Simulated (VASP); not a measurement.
# Be5Pd (F-43m) in VASP: a series of runs

Runs on Be5Pd. Level: PBEsol. Tasks: single point.

Everything below comes from runs of VASP 6.6.1. Logs are shortened: lines on timing, memory, paths and dates and some standing lists are left out, and cuts for length are marked.

### 1 The cell of the first run

It takes space group F-43m (No. 216, cubic). The conventional cell has a = 5.812 Å, b = 5.812 Å, c = 5.812 Å, α = 90.00°, β = 90.00°, γ = 90.00°. Within 3.2 Å of Be (site symmetry -43m) lie 12 Be at 2.41 Å and 4 Pd at 2.52 Å. Be (site symmetry 3m) has 9 Be at 2.05 to 2.41 Å and 3 Pd at 2.41 Å within 2.7 Å. Within 3.2 Å of Pd (site symmetry -43m) lie 16 Be at 2.41 to 2.52 Å.

### 2 Single point, PBEsol

INCAR reads:

```
ALGO     = Normal         # electronic algorithm
EDIFF    = 1E-7           # SCF threshold, eV
ENCUT    = 520            # plane-wave cutoff, eV
GGA      = PS             # functional
ISIF     = 2              # what is computed and relaxed
ISMEAR   = -1             # smearing method
LASPH    = True           # aspherical terms in the spheres
LCHARG   = False          # write CHGCAR
LREAL    = False          # projectors in reciprocal space
LWAVE    = False          # write WAVECAR
NBANDS   = 19             # bands
NELM     = 80             # most SCF steps
PREC     = Accurate       # precision mode
SIGMA    = 0.1            # smearing width, eV
```

KPOINTS reads:

```
k-points
0
Gamma
  7 7 7
```

POSCAR reads:

```
Be5Pd
1.0
    0.0000000000      2.9060143377      2.9060143377
    2.9060143377      0.0000000000      2.9060143377
    2.9060143377      2.9060143377      0.0000000000
Be Pd
5 1
Direct
    0.2500000000      0.2500000000      0.2500000000
    0.6246144500      0.6246144500      0.6246144500
    0.1261566500      0.6246144500      0.6246144500
    0.6246144500      0.1261566500      0.6246144500
    0.6246144500      0.6246144500      0.1261566500
    0.0000000000      0.0000000000      0.0000000000
```

Potentials or basis: VASP PAW PBE potentials, release 64 (Be, Pd).

The run is started by

```
$ cat potpaw_PBE.64/Be/POTCAR potpaw_PBE.64/Pd/POTCAR > POTCAR
$ mpirun -np 1 vasp_std > vasp.out
```

OUTCAR:

```text
EDIFF = 1E-7
   ENCUT = 520
   GGA = PS
   ISIF = 2
   ISMEAR = -1
   LASPH = True
   LREAL = False
   NELM = 80
   PREC = Accurate

 ion  position               nearest neighbor table
   1  0.250  0.250  0.250-   6 2.52   6 2.52   6 2.52   6 2.52
   2  0.625  0.625  0.625-   3 2.05   4 2.05   5 2.05   3 2.06   4 2.06   5 2.06   6 2.41   6 2.41
                             6 2.41
   3  0.126  0.625  0.625-   2 2.05   4 2.05   5 2.05   4 2.06   5 2.06   2 2.06   6 2.41   6 2.41
                             6 2.41
   4  0.625  0.126  0.625-   2 2.05   3 2.05   5 2.05   3 2.06   5 2.06   2 2.06   6 2.41   6 2.41
                             6 2.41
   5  0.625  0.625  0.126-   2 2.05   3 2.05   4 2.05   4 2.06   3 2.06   2 2.06   6 2.41   6 2.41
                             6 2.41
   6  0.000  0.000  0.000-   3 2.41   4 2.41   5 2.41   2 2.41   2 2.41   2 2.41   5 2.41   3 2.41
                             4 2.41   4 2.41   3 2.41   5 2.41   1 2.52   1 2.52   1 2.52   1 2.52

  LATTYP: Found a face centered cubic cell.
 ALAT       =     5.8120286754

  Lattice vectors:

 A1 = (   0.0000000000,   2.9060143377,   2.9060143377)
 A2 = (   2.9060143377,   0.0000000000,   2.9060143377)
 A3 = (   2.9060143377,   2.9060143377,   0.0000000000)

Analysis of symmetry for initial positions (statically):
=====================================================================
 Subroutine PRICEL returns:
 Original cell was already a primitive cell.

 Routine SETGRP: Setting up the symmetry group for a
 face centered cubic supercell.

 Subroutine GETGRP returns: Found 24 space group operations
 (whereof 24 operations were pure point group operations)
 out of a pool of 48 trial point group operations.

The static configuration has the point symmetry T_d .

Analysis of symmetry for dynamics (positions and initial velocities):
=====================================================================
 Subroutine PRICEL returns:
 Original cell was already a primitive cell.

 Routine SETGRP: Setting up the symmetry group for a
 face centered cubic supercell.

 Subroutine GETGRP returns: Found 24 space group operations
 (whereof 24 operations were pure point group operations)
 out of a pool of 48 trial point group operations.

The dynamic configuration has the point symmetry T_d .

 Subroutine INISYM returns: Found 24 space group operations
 (whereof 24 operations are pure point group operations),
 and found     1 'primitive' translations

[... 101 lines left out ...]
   IBRION =     -1    ionic relax: 0-MD 1-quasi-New 2-CG
   NFREE  =      0    steps in history (QN), initial steepest desc. (CG)
   ISIF   =      2    stress and relaxation
   ISYM   =      2    0-nonsym 1-usesym 2-fastsym
   POTIM  = 0.5000    time-step for ionic-motion
   TEBEG  =    0.0;   TEEND  =   0.0 temperature during run
   PSTRESS=    0.0 pullay stress
   NELECT =      20.0000    total number of electrons
   NUPDOWN=      -1.0000    fix difference up-down
   EMIN   =  10.00;   EMAX   =-10.00  energy-range for DOS
   EFERMI =   0.00;   METHOD = LEGACY
   ISMEAR =    -1;   SIGMA  =   0.10  broadening in eV -4-tet -1-fermi 0-gaus
   EFERMI_NEDOS =   21; number of points for ismear=-14 and -15
   IALGO  =     38    algorithm
   IMIX   =      4    mixing-type and parameters
     AMIX     =   0.40;   BMIX     =  1.00
     AMIX_MAG =   1.60;   BMIX_MAG =  1.00
  volume/ion in A,a.u.               =       8.18        55.20
  Fermi-wavevector in a.u.,A,eV,Ry     =   1.213697  2.293555 20.042216  1.473061
  Thomas-Fermi vector in A             =   2.349141
   LORBIT       =      0    0 simple, 1 ext, 2 COOP (PROOUT), +10 PAW based schemes
   GGA     = PS    functional components
   LHFCALC =     F    Hartree Fock is set to
   AEXX    =    0.0000 exact exchange contribution
   IVDW    =     0    specifies the selected vdW correction
   LEPSILON=     F    determine dielectric tensor
   LRPA    =     F    only Hartree local field effects (RPA)
 non-spin polarized calculation
  energy-cutoff  :      520.00
  volume of cell :       49.08
 maximum number of plane-waves:      1363
   NGX = 15   NGY = 15   NGZ = 15

 number of electron      20.0000001 magnetization

 Free energy of the ion-electron system (eV)
  ---------------------------------------------------
  ext. energy  EPLUGINS =         0.00000000
  ---------------------------------------------------
  free energy    TOTEN  =       -27.84533166 eV

  energy without entropy =      -27.82719844  energy(sigma->0) =      -27.83626505

 E-fermi :   8.9059     XC(G=0): -11.7787

 val. band max:        8.8205482371   @ k =   0.4286   0.4286   0.0000
 cond. band min:       8.9411140094   @ k =  -0.4286   0.4286   0.0000
 fundamental gap:      0.1205657723
 Fermi energy:         8.9058989767

 k-point     1 :       0.0000    0.0000    0.0000
  band No.  band energies     occupation
      1      -2.0722      2.00000
      2       2.9665      2.00000
      3       2.9665      2.00000
      4       2.9665      2.00000
      5       3.7086      2.00000
      6       3.7086      2.00000
[... 417 lines left out ...]
      6       4.3818      2.00000
[... 11 lines left out ...]
     18      18.9367      0.00000
     19      19.1614      0.00000

------------------------ aborting loop because EDIFF is reached ----------------------------------------

  FORCE on cell =-STRESS in cart. coord.  units (eV):
  Direction    XX          YY          ZZ          XY          YZ          ZX
  --------------------------------------------------------------------------------------
  -------------------------------------------------------------------------------------
  Total        3.8459430      3.8459430      3.8459430      0.0000000     -0.0000000      0.0000000
  in kB      125.5423268    125.5423268    125.5423268      0.0000000     -0.0000000      0.0000000
  external PRESSURE =     125.5423268 kB  Pullay stress =       0.0000000 kB

 VOLUME and BASIS-vectors are now :
 -----------------------------------------------------------------------------
  energy-cutoff  :      520.00
  volume of cell :       49.08
      direct lattice vectors                 reciprocal lattice vectors
     0.000000000  2.906014338  2.906014338    -0.172056963  0.172056963  0.172056963
     2.906014338  0.000000000  2.906014338     0.172056963 -0.172056963  0.172056963
     2.906014338  2.906014338  0.000000000     0.172056963  0.172056963 -0.172056963

 POSITION                                       TOTAL-FORCE (eV/Angst)
 -----------------------------------------------------------------------------------
      1.45301      1.45301      1.45301        -0.000000     -0.000000     -0.000000
      3.63028      3.63028      3.63028         0.016047      0.016047      0.016047
      3.63028      2.18175      2.18175         0.016047     -0.016047     -0.016047
      2.18175      3.63028      2.18175        -0.016047      0.016047     -0.016047
      2.18175      2.18175      3.63028        -0.016047     -0.016047      0.016047
      0.00000      0.00000      0.00000        -0.000000     -0.000000     -0.000000
 -----------------------------------------------------------------------------------
    total drift:                                0.000000      0.000000      0.000000

  FREE ENERGIE OF THE ION-ELECTRON SYSTEM (eV)
  ---------------------------------------------------
  free  energy   TOTEN  =       -27.8453316621 eV

  energy  without entropy=      -27.8271984443  energy(sigma->0) =      -27.83626505
```

OSZICAR:

```text
N       E                     dE             d eps       ncg     rms          rms(c)
DAV:   1     0.578340807427E+02    0.57834E+02   -0.87187E+03   760   0.940E+02
DAV:   2    -0.296272469665E+02   -0.87461E+02   -0.83147E+02   834   0.204E+02
DAV:   3    -0.324957670428E+02   -0.28685E+01   -0.28284E+01  1088   0.363E+01
DAV:   4    -0.325236350707E+02   -0.27868E-01   -0.27844E-01   877   0.374E+00
DAV:   5    -0.325241283948E+02   -0.49332E-03   -0.49328E-03   952   0.514E-01    0.185E+01
DAV:   6    -0.301596749524E+02    0.23645E+01   -0.35970E+01   781   0.560E+01    0.130E+01
DAV:   7    -0.279160336933E+02    0.22436E+01   -0.57342E+00   775   0.291E+01    0.167E+00
DAV:   8    -0.278696947284E+02    0.46339E-01   -0.32421E-01   935   0.447E+00    0.127E+00
DAV:   9    -0.278470577420E+02    0.22637E-01   -0.19876E-02   942   0.143E+00    0.358E-01
DAV:  10    -0.278453802989E+02    0.16774E-02   -0.17698E-03   862   0.364E-01    0.104E-01
DAV:  11    -0.278453305123E+02    0.49787E-04   -0.97299E-05  1031   0.775E-02    0.256E-02
DAV:  12    -0.278453323369E+02   -0.18245E-05   -0.52105E-06   857   0.169E-02    0.140E-02
DAV:  13    -0.278453316861E+02    0.65082E-06   -0.24351E-06   897   0.174E-02    0.208E-03
DAV:  14    -0.278453316621E+02    0.23976E-07   -0.22000E-07   663   0.387E-03
   1 F= -.27845332E+02 E0= -.27836265E+02  d E =-.181332E-01
```

stdout:

```text
POSCAR found type information on POSCAR BePd
 POSCAR found :  2 types and       6 ions
 scaLAPACK will be used
 -----------------------------------------------------------------------------
|                                                                             |
|                                                                             |
|     You enforced a specific xc type in the INCAR file but a different       |
|     I HOPE YOU KNOW WHAT YOU ARE DOING!                                     |
|                                                                             |
 -----------------------------------------------------------------------------

 LDA part: xc-table for (Slater+PW92), standard interpolation
 POSCAR, INCAR and KPOINTS ok, starting setup
 FFT: planning ... GRIDC
 FFT: planning ... GRID_SOFT
 FFT: planning ... GRID
 WAVECAR not read
 entering main loop
```

Wall time 16 s (1 thread of Intel Xeon Platinum 8259CL at 2.50GHz (Skylake/Cascade Lake), shared host); peak memory 0.18 GiB.

Results:

| Property | Result |
| --- | --- |
| Free energy | -27.8453 eV |
| Pressure | 12.6 GPa |
| Largest force | 0.028 eV/Å |
| Band gap on the k mesh | zero (bands 10 and 11 overlap by 0.42 eV) |

Forces on the atoms (eV/Å):
```
Be   0.000  0.000  0.000
Be   0.016  0.016  0.016
Be   0.016 -0.016 -0.016
Be  -0.016  0.016 -0.016
Be  -0.016 -0.016  0.016
Pd   0.000  0.000  0.000
```

Caveat: the cell stands under pressure; the PAW data sets were made with another functional, which shifts forces and pressure a little.

### 3 Single point, PBEsol

This run uses another cell than the first one, of 8.42 Å³/atom.

INCAR reads:

```
PREC     = Accurate       # precision mode
ENCUT    = 520            # plane-wave cutoff, eV
EDIFF    = 1E-6           # SCF threshold, eV
ISMEAR   = -1             # smearing method
SIGMA    = 0.1            # smearing width, eV
LREAL    = False          # projectors in reciprocal space
LASPH    = True           # aspherical terms in the spheres
NELM     = 80             # most SCF steps
ALGO     = Normal         # electronic algorithm
ISIF     = 2              # what is computed and relaxed
LWAVE    = False          # write WAVECAR
LCHARG   = False          # write CHGCAR
GGA      = PS             # functional
NBANDS   = 19             # bands
```

KPOINTS reads:

```
Automatic mesh
0
Gamma
  7 7 7
```

Edit POSCAR of step 2 so:

```diff
@@ -2,5 +2,5 @@
 1.0
-    0.0000000000      2.9060143377      2.9060143377
-    2.9060143377      0.0000000000      2.9060143377
-    2.9060143377      2.9060143377      0.0000000000
+    0.0000000000      2.9338247772      2.9338247772
+    2.9338247772      0.0000000000      2.9338247772
+    2.9338247772      2.9338247772      0.0000000000
 Be Pd
```

Potentials or basis: VASP PAW PBE potentials, release 64 (Be, Pd).

The run is started by

```
$ cat potpaw_PBE.64/Be/POTCAR potpaw_PBE.64/Pd/POTCAR > POTCAR
$ mpirun -np 1 vasp_std > vasp.out
```

OUTCAR:

```text
PREC = Accurate
   ENCUT = 520
   EDIFF = 1E-6
   ISMEAR = -1
   LREAL = False
   LASPH = True
   NELM = 80
   ISIF = 2
   GGA = PS

 ion  position               nearest neighbor table
   1  0.250  0.250  0.250-   6 2.54   6 2.54   6 2.54   6 2.54
   2  0.625  0.625  0.625-   3 2.07   4 2.07   5 2.07   3 2.08   4 2.08   5 2.08   6 2.43   6 2.43
                             6 2.43
   3  0.126  0.625  0.625-   2 2.07   4 2.07   5 2.07   4 2.08   5 2.08   2 2.08   6 2.43   6 2.43
                             6 2.43
   4  0.625  0.126  0.625-   2 2.07   3 2.07   5 2.07   3 2.08   5 2.08   2 2.08   6 2.43   6 2.43
                             6 2.43
   5  0.625  0.625  0.126-   2 2.07   3 2.07   4 2.07   4 2.08   3 2.08   2 2.08   6 2.43   6 2.43
                             6 2.43
   6  0.000  0.000  0.000-   3 2.43   4 2.43   5 2.43   2 2.43   2 2.43   2 2.43   5 2.43   3 2.43
                             4 2.43   4 2.43   3 2.43   5 2.43   1 2.54   1 2.54   1 2.54   1 2.54

  LATTYP: Found a face centered cubic cell.
 ALAT       =     5.8676495544

  Lattice vectors:

 A1 = (   0.0000000000,   2.9338247772,   2.9338247772)
 A2 = (   2.9338247772,   0.0000000000,   2.9338247772)
 A3 = (   2.9338247772,   2.9338247772,   0.0000000000)

Analysis of symmetry for initial positions (statically):
[... 183 lines left out ...]
  band No.  band energies     occupation
      1      -2.2212      2.00000
      2       2.8157      2.00000
      3       2.8157      2.00000
      4       2.8157      2.00000
      5       3.5355      2.00000
      6       3.5355      2.00000
[... 417 lines left out ...]
      6       4.1801      2.00000
[... 11 lines left out ...]
     18      18.4162      0.00000
     19      18.6076      0.00000

------------------------ aborting loop because EDIFF is reached ----------------------------------------

  FORCE on cell =-STRESS in cart. coord.  units (eV):
  Direction    XX          YY          ZZ          XY          YZ          ZX
  --------------------------------------------------------------------------------------
  -------------------------------------------------------------------------------------
  Total        2.2466154      2.2466154      2.2466154      0.0000000      0.0000000      0.0000000
  in kB       71.2700085     71.2700085     71.2700085      0.0000000      0.0000000      0.0000000
  external PRESSURE =      71.2700085 kB  Pullay stress =       0.0000000 kB

 VOLUME and BASIS-vectors are now :
 -----------------------------------------------------------------------------
  energy-cutoff  :      520.00
  volume of cell :       50.50
      direct lattice vectors                 reciprocal lattice vectors
     0.000000000  2.933824777  2.933824777    -0.170425993  0.170425993  0.170425993
     2.933824777  0.000000000  2.933824777     0.170425993 -0.170425993  0.170425993
     2.933824777  2.933824777  0.000000000     0.170425993  0.170425993 -0.170425993

 POSITION                                       TOTAL-FORCE (eV/Angst)
 -----------------------------------------------------------------------------------
      1.46691      1.46691      1.46691        -0.000000     -0.000000     -0.000000
      3.66502      3.66502      3.66502         0.024043      0.024043      0.024043
      3.66502      2.20263      2.20263         0.024043     -0.024043     -0.024043
      2.20263      3.66502      2.20263        -0.024043      0.024043     -0.024043
      2.20263      2.20263      3.66502        -0.024043     -0.024043      0.024043
      0.00000      0.00000      0.00000        -0.000000     -0.000000     -0.000000
 -----------------------------------------------------------------------------------
    total drift:                                0.000000      0.000000      0.000000

  FREE ENERGIE OF THE ION-ELECTRON SYSTEM (eV)
  ---------------------------------------------------
  free  energy   TOTEN  =       -27.9324039007 eV

  energy  without entropy=      -27.9134819837  energy(sigma->0) =      -27.92294294
```

Wall time 15 s (1 thread of Intel Xeon Platinum 8259CL at 2.50GHz (Skylake/Cascade Lake), shared host); peak memory 0.18 GiB.

Results:

* Free energy: -27.9324 eV
* Pressure: 7.1 GPa
* Largest force: 0.042 eV/Å
* Band gap on the k mesh: zero (bands 10 and 11 overlap by 0.46 eV)

Forces in eV/Å, atoms in the order of the input:
```
Be   0.000  0.000  0.000
Be   0.024  0.024  0.024
Be   0.024 -0.024 -0.024
Be  -0.024  0.024 -0.024
Be  -0.024 -0.024  0.024
Pd   0.000  0.000  0.000
```

Caveat: the cell stands under pressure; the PAW data sets were made with another functional, which shifts forces and pressure a little.

[end of part 1 of 2]

The gap in the log of VASP goes by the Fermi energy; the results here count the filled bands.